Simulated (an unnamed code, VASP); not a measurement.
## Cross-check of SnTe between VASP and the unnamed code

One calculation is typed for both programs; each brings its own data sets. How far apart do they land? The cell is taken from a series of runs on this material, whose earlier steps may have relaxed, scaled, displaced or heated it; both programs get it as it stands.

Method: plane waves, with VASP 6.6.1 beside it; LDA, in the unnamed code.

## (1) Set-up

Symmetry: Fm-3m, No. 225, cubic system. The conventional cell has a = 6.244 Å, b = 6.244 Å, c = 6.244 Å, α = 90.00°, β = 90.00°, γ = 90.00°. Nearest to Sn lie 6 Te at 3.12 Å. Te has 6 Sn at 3.12 Å nearest. Farther neighbours and most contacts between anions are not listed.

Structure file:

```cif
data_structure
_symmetry_space_group_name_H-M 'P 1'
_symmetry_Int_Tables_number 1
_cell_length_a 4.4149
_cell_length_b 4.4149
_cell_length_c 4.4149
_cell_angle_alpha 60.000
_cell_angle_beta 60.000
_cell_angle_gamma 60.000
_cell_volume 60.85
loop_
_atom_site_label
_atom_site_type_symbol
_atom_site_fract_x
_atom_site_fract_y
_atom_site_fract_z
_atom_site_occupancy
Sn1 Sn 0.00000 0.00000 0.00000 1
Te2 Te 0.50000 0.50000 0.50000 1
```

## (2) the unnamed code: elastic constants, LDA

The unnamed code runs on its default PAW (the set named soft_2) files.

Elastic constants are differences of stresses under small strains, so they test the stress and the mesh.

input.yaml

```yaml
crystal:
  lattice:
    - [0.0, 3.1218088705, 3.1218088705]
    - [3.1218088705, 0.0, 3.1218088705]
    - [3.1218088705, 3.1218088705, 0.0]
  atoms:
    - { symbol: Sn, position: [0.0, 0.0, 0.0] }
    - { symbol: Te, position: [0.5, 0.5, 0.5] }
kpoints:
  mp_grid: { grid: [6, 6, 6] }
hamiltonian:
  xc: lda
scf:
  occupations: { method: gaussian, width: 0.01 }
output:
  forces: true
  stress: true
  eigenvalues: true
basis:
  ecutwfc: 260.0
elastic:
  mode: relaxed_ion
```

Launch:

```console
$ dft run input.yaml --threads 8 --pin off --max-ram 14336MiB --backend cpu --events-out ev --progress --plain --runs-dir out
```

Numbers of over 12 decimals in the logs are rounded to 6 here.

Log:

```text
Warning: basis.ecutwfc = 260 eV is below the records' recommended 420 eV, and the density's cutoff is lower with it unless basis.ecutrho_ratio is high enough to keep the records' density cutoff: compare with a run at a higher cutoff
Engine: dft, x86_64-unknown-linux-gnu
Pseudopotentials: kind: paw
Pseudopotential: Sn, paw, valence charge 14, recommended cutoff 420 eV (normal), Sn.paw
Pseudopotential: Te, paw, valence charge 16, recommended cutoff 420 eV (normal), Te.paw
Functional definition: SPW92
  exchange = slater_x
  correlation = pw_c
Crystal: 2 atoms, lattice volume = 60.848 Å³
Basis set: ecut = 260 eV, 561 PW (Γ)
Bands: 19, of which v1, the nominal top of the filled ones, is band 15 counted from 1 (14 counted from 0)
Symmetry: 48 space group operations
Space group: Fm-3m (ITA 225), of the structure as read, at distance tolerance 3.9e-5 Å
k-points: 16 of 216
Non-local potential: Sn, projectors of the file, l = 0: 2, l = 1: 2, l = 2: 2, l = 3: 2
Non-local potential: Te, projectors of the file, l = 0: 2, l = 1: 2, l = 2: 2, l = 3: 2
PAW form: soft (Blöchl's): semilocal exchange-correlation on the pseudo side does not see the compensation charge
PAW frozen core: Sn, regenerated for the run's functional, and the local potential with it (the file was generated under x = pbe(κ = 0.804, μ = 0.219515), c = pbe(β = 0.066725))
PAW frozen core: Te, regenerated for the run's functional, and the local potential with it (the file was generated under x = pbe(κ = 0.804, μ = 0.219515), c = pbe(β = 0.066725))
PAW one-centre angular grid: Sn, 590 points (default); XC on 64 Gauss nodes
PAW one-centre angular grid: Te, 590 points (default); XC on 64 Gauss nodes
Initial density: superposition of atomic densities (neutral atoms: chi_scale 0, normalization atom), corrected by the library's trained network
Initial wavefunctions: pseudopotential atomic-orbital guess
Functional: x = slater, c = lda
SCF iter   1: F=—  HF=-12706.540069 eV  |F-HF|=—  |Δ(HF+E_count)|=         —  Δρ=1.24e-2  dr2=3.46e-2  ethr=1.77e-3  ⟨swp⟩=6.5  Hψ=1572  notcnv=0
preconditioner: auto → none  [insulator: Δε(μ)=0.179 eV  Ē_g=8.816 eV  σ=0.010 eV  W_gap=1.00  n_scr=14 (ndim 8)  ℏωp=15.1 eV  f_vac=0.008  D(μ)=0.00/eV (n_scr^D=0)  ε∞_Penn≈3.9]
SCF iter   2: F=—  HF=-12706.508160 eV  |F-HF|=—  |Δ(HF+E_count)|=   3.19e-2  Δρ=4.04e-3  dr2=3.53e-3  ethr=1.15e-4  ⟨swp⟩=2.0  Hψ=736  notcnv=0
SCF iter   3: F=—  HF=-12706.505895 eV  |F-HF|=—  |Δ(HF+E_count)|=   2.26e-3  Δρ=8.28e-4  dr2=1.59e-4  ethr=1.18e-5  ⟨swp⟩=2.0  Hψ=608  notcnv=0
SCF iter   4: F=—  HF=-12706.505844 eV  |F-HF|=—  |Δ(HF+E_count)|=   5.11e-5  Δρ=8.66e-5  dr2=4.75e-6  ethr=5.30e-7  ⟨swp⟩=2.9  Hψ=537  notcnv=0
SCF iter   5: F=—  HF=-12706.505842 eV  |F-HF|=—  |Δ(HF+E_count)|=   1.49e-6  Δρ=1.37e-5  dr2=7.83e-8  ethr=1.58e-8  ⟨swp⟩=2.3  Hψ=403  notcnv=0
SCF iter   6: F=—  HF=-12706.505845 eV  |F-HF|=—  |Δ(HF+E_count)|=   2.73e-6  Δρ=1.43e-6  dr2=6.11e-10  ethr=2.61e-10  ⟨swp⟩=2.0  Hψ=508  notcnv=0
SCF iter   7: F=—  HF=-12706.505845 eV  |F-HF|=—  |Δ(HF+E_count)|=  2.84e-10  Δρ=9.51e-8  dr2=4.85e-12  ethr=2.04e-12  ⟨swp⟩=1.9  Hψ=339  notcnv=0
SCF iter   8: F=-12706.505845 eV  HF=-12706.505845 eV  |F-HF|=0.00e0  |Δ(HF+E_count)|=  3.64e-12  Δρ=6.27e-9  dr2=4.75e-14  ethr=1.00e-12  ⟨swp⟩=3.4  Hψ=1255  notcnv=0
SCF 1 converged in 8 iterations: F = -12706.505845 eV  dr2 = 4.75e-14
  greatest PAW one-centre occupation: 1.006 electrons in one spin orbital (limit 2), on the Te atom at site 1 (counted from 0), in its partial waves of l = 2
Crystal: 2 atoms, lattice volume = 60.605 Å³
Basis set: ecut = 260 eV, 553 PW (Γ)
Symmetry: 16 space group operations
k-points: 30 of 216
Initial density: handed on by an earlier stage of this run
Initial wavefunctions: those handed on with the density
iter 1 solved again at ethr=8.76e-8 eV; its pass at ethr=3.10e-3 eV (dr2=2.63e-5 eV) is discarded
SCF iter   1: F=—  HF=-12706.510133 eV  |F-HF|=—  |Δ(HF+E_count)|=         —  Δρ=1.78e-4  dr2=2.58e-5  ethr=8.76e-8  ⟨swp⟩=3.0  Hψ=3556  notcnv=0
preconditioner: auto → none  [insulator: Δε(μ)=0.187 eV  Ē_g=8.832 eV  σ=0.010 eV  W_gap=1.00  n_scr=14 (ndim 8)  ℏωp=15.1 eV  f_vac=0.003  D(μ)=0.00/eV (n_scr^D=0)  ε∞_Penn≈3.9]
[...]
SCF 7 converged in 6 iterations: F = -12706.507897 eV  dr2 = 6.96e-15
[...]
preconditioner: auto → none  [insulator: Δε(μ)=0.162 eV  Ē_g=8.812 eV  σ=0.010 eV  W_gap=1.00  n_scr=14 (ndim 8)  ℏωp=15.1 eV  f_vac=0.003  D(μ)=0.00/eV (n_scr^D=0)  ε∞_Penn≈3.9]
[...]
SCF iter   3: F=—  HF=-12706.509956 eV  |F-HF|=—  |Δ(HF+E_count)|=   6.84e-9  Δρ=2.06e-6  dr2=8.31e-10  ethr=1.00e-12  ⟨swp⟩=3.0  Hψ=2139  notcnv=0
SCF iter   4: F=—  HF=-12706.509956 eV  |F-HF|=—  |Δ(HF+E_count)|=  9.46e-11  Δρ=2.61e-7  dr2=2.03e-11  ethr=1.00e-12  ⟨swp⟩=2.0  Hψ=1372  notcnv=0
SCF iter   5: F=—  HF=-12706.509956 eV  |F-HF|=—  |Δ(HF+E_count)|=  9.09e-12  Δρ=5.00e-8  dr2=7.40e-13  ethr=6.78e-14 (applied; sched 1.00e-12)  ⟨swp⟩=2.0  Hψ=1194  notcnv=0
SCF iter   6: F=-12706.509956 eV  HF=-12706.509956 eV  |F-HF|=3.64e-12  |Δ(HF+E_count)|=  1.82e-12  Δρ=2.78e-9  dr2=2.40e-15  ethr=1.00e-12  ⟨swp⟩=4.2  Hψ=2678  notcnv=0
SCF 8 converged in 6 iterations: F = -12706.509956 eV  dr2 = 2.40e-15
SCF iter   1: F=—  HF=-12706.509957 eV  |F-HF|=—  |Δ(HF+E_count)|=         —  Δρ=2.59e-5  dr2=1.56e-7  ethr=1.00e-12  ⟨swp⟩=9.6  Hψ=6332  notcnv=0
SCF iter   2: F=—  HF=-12706.509956 eV  |F-HF|=—  |Δ(HF+E_count)|=   1.64e-7  Δρ=8.71e-6  dr2=1.37e-8  ethr=1.00e-12  ⟨swp⟩=3.0  Hψ=2622  notcnv=0
SCF iter   3: F=—  HF=-12706.509956 eV  |F-HF|=—  |Δ(HF+E_count)|=   6.84e-9  Δρ=2.06e-6  dr2=8.32e-10  ethr=1.00e-12  ⟨swp⟩=3.0  Hψ=2139  notcnv=0
SCF iter   4: F=—  HF=-12706.509956 eV  |F-HF|=—  |Δ(HF+E_count)|=  9.28e-11  Δρ=2.61e-7  dr2=2.04e-11  ethr=1.00e-12  ⟨swp⟩=2.0  Hψ=1372  notcnv=0
SCF iter   5: F=—  HF=-12706.509956 eV  |F-HF|=—  |Δ(HF+E_count)|=  3.64e-12  Δρ=5.01e-8  dr2=7.41e-13  ethr=6.79e-14 (applied; sched 1.00e-12)  ⟨swp⟩=2.0  Hψ=1194  notcnv=0
SCF iter   6: F=-12706.509956 eV  HF=-12706.509956 eV  |F-HF|=1.82e-12  |Δ(HF+E_count)|=  1.82e-12  Δρ=2.78e-9  dr2=2.40e-15  ethr=1.00e-12  ⟨swp⟩=4.2  Hψ=2678  notcnv=0
SCF 9 converged in 6 iterations: F = -12706.509956 eV  dr2 = 2.40e-15
WARN: the elastic stencil's two pairs of strained cells disagree: C11 (strain 11) reads 128.25 GPa from the cells at ±δ and 134.16 from those at ±2δ, which the stencil makes 126.28; C44 (strain 23) reads 12.14 GPa from the cells at ±δ and 12.42 from those at ±2δ, which the stencil makes 12.05; the limit is 2 % of the column's largest entry (no column's own pairs agree, so each is held to its own). A stress that is smooth and near linear over the cells gives both pairs one slope, so the constants of these columns, the constants that the crystal's symmetry builds from them and the moduli and the stability verdict built on them are in doubt. [rest of the remark cut]
SCF converged after 8 iterations
Free energy (F): -12706.505845 eV
Harris-Foulkes:  -12706.505845 eV  (|F-HF|=0.00e0)
Internal energy: -12706.505845 eV  (E = F + TS)
E sigma→0 (E₀):  -12706.505845 eV
Fermi energy:    9.788542 eV
--- Per-component energies (eV) ---
  E_band       = -354.540238
  E_kinetic    = 375.753252
  E_local      = -2122.526674  (includes V_loc(G=0)·N_el)
  E_nonlocal   = -336.002575
  E_hartree    = 1334.661189
  E_xc         = -505.268067
  E_vxc        = -206.103713  (∫ρ·V_xc dr)
  E_paw        = -8501.517112  (= ΣΔE_a)
  E_vpaw       = -734.978859  (= ΣTr[D̂ρ^β])
  E_aug_tail   = -0.004046  (compensation charges beyond the density's cutoff)
  E_ewald      = -2952.705371
  E_core_change = 1.103559  (= ΣΔE_core)
  E_smearing   = -0.000000  (= −TS)
  E_closure    = 0.000000  (closes the sum)
  Σ components = -12706.505845   (vs F -12706.505845, Δ=0.00e0)
--- Forces (eV/Å), atoms counted from 1 ---
  atom   1  Sn    -0.00000000     0.00000000     0.00000000
  atom   2  Te     0.00000000     0.00000000     0.00000000
  max |Σ_I F_I| component: 2.29e-29 eV/Å
--- Stress (GPa, compression-positive) ---
       -0.045306       0.000000       0.000000
        0.000000      -0.045306      -0.000000
       -0.000000      -0.000000      -0.045306
  P = ⅓ Tr σ = -0.0453 GPa (-0.453 kbar)
--- Band table (eV; the first three rows and the last of 16) ---
  k-point 0: bands = [... 11 lower, 4.9984, 7.5810, 7.5810, 7.5810, 13.1545, 13.1545, 13.1545, 14.5620]
  k-point 1: bands = [... 11 lower, 3.8429, 7.6293, 7.6293, 8.3472, 12.0798, 12.0798, 12.1118, 14.5119]
  k-point 2: bands = [... 11 lower, 2.1080, 7.7903, 7.7903, 9.1329, 10.6927, 10.6927, 10.7430, 15.6463]
  k-point 15: bands = [... 11 lower, 2.3948, 4.3829, 5.2898, 7.8328, 11.9023, 13.1916, 15.2523, 15.4520]
--- Elastic constants: 2 strain directions × 4 members + reference (group order 48) ---
  dense FFT box of the reference and of every strained cell: 24×24×24
  strains applied: 11, 23; error gains: componentwise 1.00 (the most a stress slope's error grows in a printed constant), spectral 1.73 (1 for all six strains in a standard setting)
  C = ∂σ_k/∂η_j (tension-positive GPa; Voigt order 11 22 33 23 13 12):
       126.283      4.909      4.909     -0.000     -0.000      0.000
         4.909    126.283      4.909      0.000      0.000     -0.000
         4.909      4.909    126.283     -0.000      0.000      0.000
         0.000     -0.000     -0.000     12.046     -0.000      0.000
         0.000     -0.000     -0.000      0.000     12.046      0.000
         0.000     -0.000      0.000     -0.000     -0.000     12.046
  reference stress σ⁰ (GPa):      0.045      0.045      0.045      0.000      0.000     -0.000
  C* (energy form; C + prestress term) asymmetry max|C*_kj − C*_jk| = 2.665e-15 GPa — a small one proves nothing (zero by symmetry where the batch's group is 432, −43m or m−3m); a large one is finite-difference/SCF noise where every solve meets its electron count
  moduli (Voigt/Reuss/Hill, GPa): K = 45.37/45.37/45.37   G = 31.50/17.73/24.62   E = 62.54   ν = 0.270
  mechanically stable: yes (min eigenvalue of sym C = 12.05 GPa)
  strain η (Voigt 11):  stress-route row diagonal C_11 = 126.28 GPa, energy-path curvature d²(F+E_count+ΔE)/dδ²/Ω₀ = 213.27 GPa
    cells at ±δ against ±2δ: C11 128.25 and 134.16 GPa, apart by 4.68 % of the column's largest entry
         δ    σ_11 (GPa)             F (eV)   n_scf  n_hpsi   n_pw
    -4.000e-3      -0.5228      -12706.5101237       7    9842    588   relax 0 steps, max|allowed force component| 3.55e-30 eV/Å
    -2.000e-3      -0.2175      -12706.5080262       5   10865    589   relax 0 steps, max|allowed force component| 2.76e-30 eV/Å
     2.000e-3       0.2955      -12706.5073381       6   11003    589   relax 0 steps, max|allowed force component| 5.29e-29 eV/Å
     4.000e-3       0.5505      -12706.5077635       6   10052    589   relax 0 steps, max|allowed force component| 2.86e-30 eV/Å
  strain η (Voigt 23):  stress-route row diagonal C_44 = 12.05 GPa, energy-path curvature d²(F+E_count+ΔE)/dδ²/Ω₀ = 117.93 GPa
    cells at ±δ against ±2δ: C44 12.14 and 12.42 GPa, apart by 2.35 % of the column's largest entry
         δ    σ_23 (GPa)             F (eV)   n_scf  n_hpsi   n_pw
    -4.000e-3      -0.0497      -12706.5078965       6   14218    589   relax 0 steps, max|allowed force component| 3.61e-29 eV/Å
    -2.000e-3      -0.0243      -12706.5099563       6   17165    589   relax 0 steps, max|allowed force component| 2.68e-29 eV/Å
     2.000e-3       0.0243      -12706.5099564       6   17317    589   relax 0 steps, max|allowed force component| 4.73e-29 eV/Å
     4.000e-3       0.0497      -12706.5078966       6   14217    589   relax 0 steps, max|allowed force component| 7.81e-29 eV/Å
```

Elapsed: 4.4 s, on 8 threads of Intel Xeon Platinum 8488C (Sapphire Rapids), shared host; peak memory 0.41 GiB.

(Part 1 of 2 ends here.)

[Lines on the potential files, build, host, timing and source positions are cut from VASP's logs without a mark.]

[Logs are printed without paths, hosts, clocks, repeated set-up lines and the standing remarks that a program may print on its own settings, such as how far it seeks lower states.]

[Hosts, paths, dates, database ids (printed as entryN), source tags and the programs' standing remarks are cut or masked in the printed files.]

[VASP runs that did not converge can be left out without a line of their own.]
